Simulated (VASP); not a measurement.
Si: relaxation of cell and atoms with PBEsol+D4

Si:

```
Si
1.0
     3.83132    0.00000    0.00000
    -1.91566    3.31802    0.00000
     0.00000    0.00000    6.33262
Si
4
Cartesian
  1.9157 1.1060 5.9336
  0.0000 2.2120 2.7673
  1.9157 1.1060 3.5653
  0.0000 2.2120 0.3990
```

| Item | Value |
| --- | --- |
| Program | VASP 6.6.1 |
| Task | relaxation of cell and atoms |
| Functional | PBEsol |
| Dispersion | D4 |
| Potentials or basis | VASP PAW PBE potentials, release 64 (Si) |
| Cutoff | 600 eV |
| k mesh | 8 × 8 × 4 |
| Occupations | fermi-dirac, width 0.05 eV |
| Spin | no spin polarisation |
| Dipole correction | no |
| Further INCAR settings | ALGO = Normal; EDIFF = 1e-07; IBRION = 2; EDIFFG = -0.01; NSW = 60; ISIF = 3 |

```
Relaxed volume                         : 19.77 Å³/atom
Relaxed cell                           : a = 3.808 Å, b = 3.808 Å, c = 6.295 Å, α = 90.00°, β = 90.00°, γ = 120.00°
Space group after relaxing (to 0.05 Å) : P6_3/mmc (No. 194)
Energy gained by relaxing              : 1.9 meV/atom
Ionic steps                            : 3
Pressure after relaxing                : 0.0 GPa
Largest force after relaxing           : 0.005 eV/Å
Band gap on the k mesh                 : 0.26 eV, indirect (least direct gap 1.00 eV)
Dispersion energy per atom             : -0.191 eV
```

Forces in eV/Å, atoms in the order of the input:
```
Si   0.000  0.000 -0.005
Si   0.000  0.000 -0.005
Si   0.000  0.000  0.005
Si   0.000  0.000  0.005
```

Step by step:
| step | energy change (eV) | largest force (eV/Å) | pressure (GPa) | volume (Å³) |
| --- | --- | --- | --- | --- |
| 1 | 0.0000 | 0.0104 | -1.67 | 80.50 |
| 2 | -0.0039 | 0.0158 | 1.24 | 78.09 |
| 3 | -0.0076 | 0.0047 | 0.00 | 79.06 |

Final structure:
```cif
data_structure
_symmetry_space_group_name_H-M 'P 1'
_symmetry_Int_Tables_number 1
_cell_length_a 3.8084
_cell_length_b 3.8084
_cell_length_c 6.2946
_cell_angle_alpha 90.000
_cell_angle_beta 90.000
_cell_angle_gamma 120.000
_cell_volume 79.06
loop_
_atom_site_label
_atom_site_type_symbol
_atom_site_fract_x
_atom_site_fract_y
_atom_site_fract_z
_atom_site_occupancy
Si1 Si 0.66667 0.33333 0.93704 1
Si2 Si 0.33333 0.66667 0.43704 1
Si3 Si 0.66667 0.33333 0.56296 1
Si4 Si 0.33333 0.66667 0.06296 1
```

Levels at points of the mesh, in eV from the valence-band top:
```csv
k point,band 6,band 7,band 8,band 9,band 10,band 11
"(0.00, 0.00, 0.00)",-0.36,0.00,0.00,1.00,1.93,1.93
"(0.50, 0.00, 0.00)",-3.13,-3.11,-1.47,0.26,2.29,2.87
"(0.00, 0.00, 0.50)",-0.95,-0.95,-0.95,1.78,1.78,2.92
"(0.50, 0.00, 0.50)",-2.51,-2.49,-2.49,0.81,0.81,1.53
```

Run time: 54 s on 1 thread of Intel(R) Xeon(R) 6975P-C (Granite Rapids), with other jobs on the host, peak memory 0.22 GiB.

Caveat: the PAW data sets were made with another functional, which shifts forces and pressure a little. A k mesh can miss the band edges.
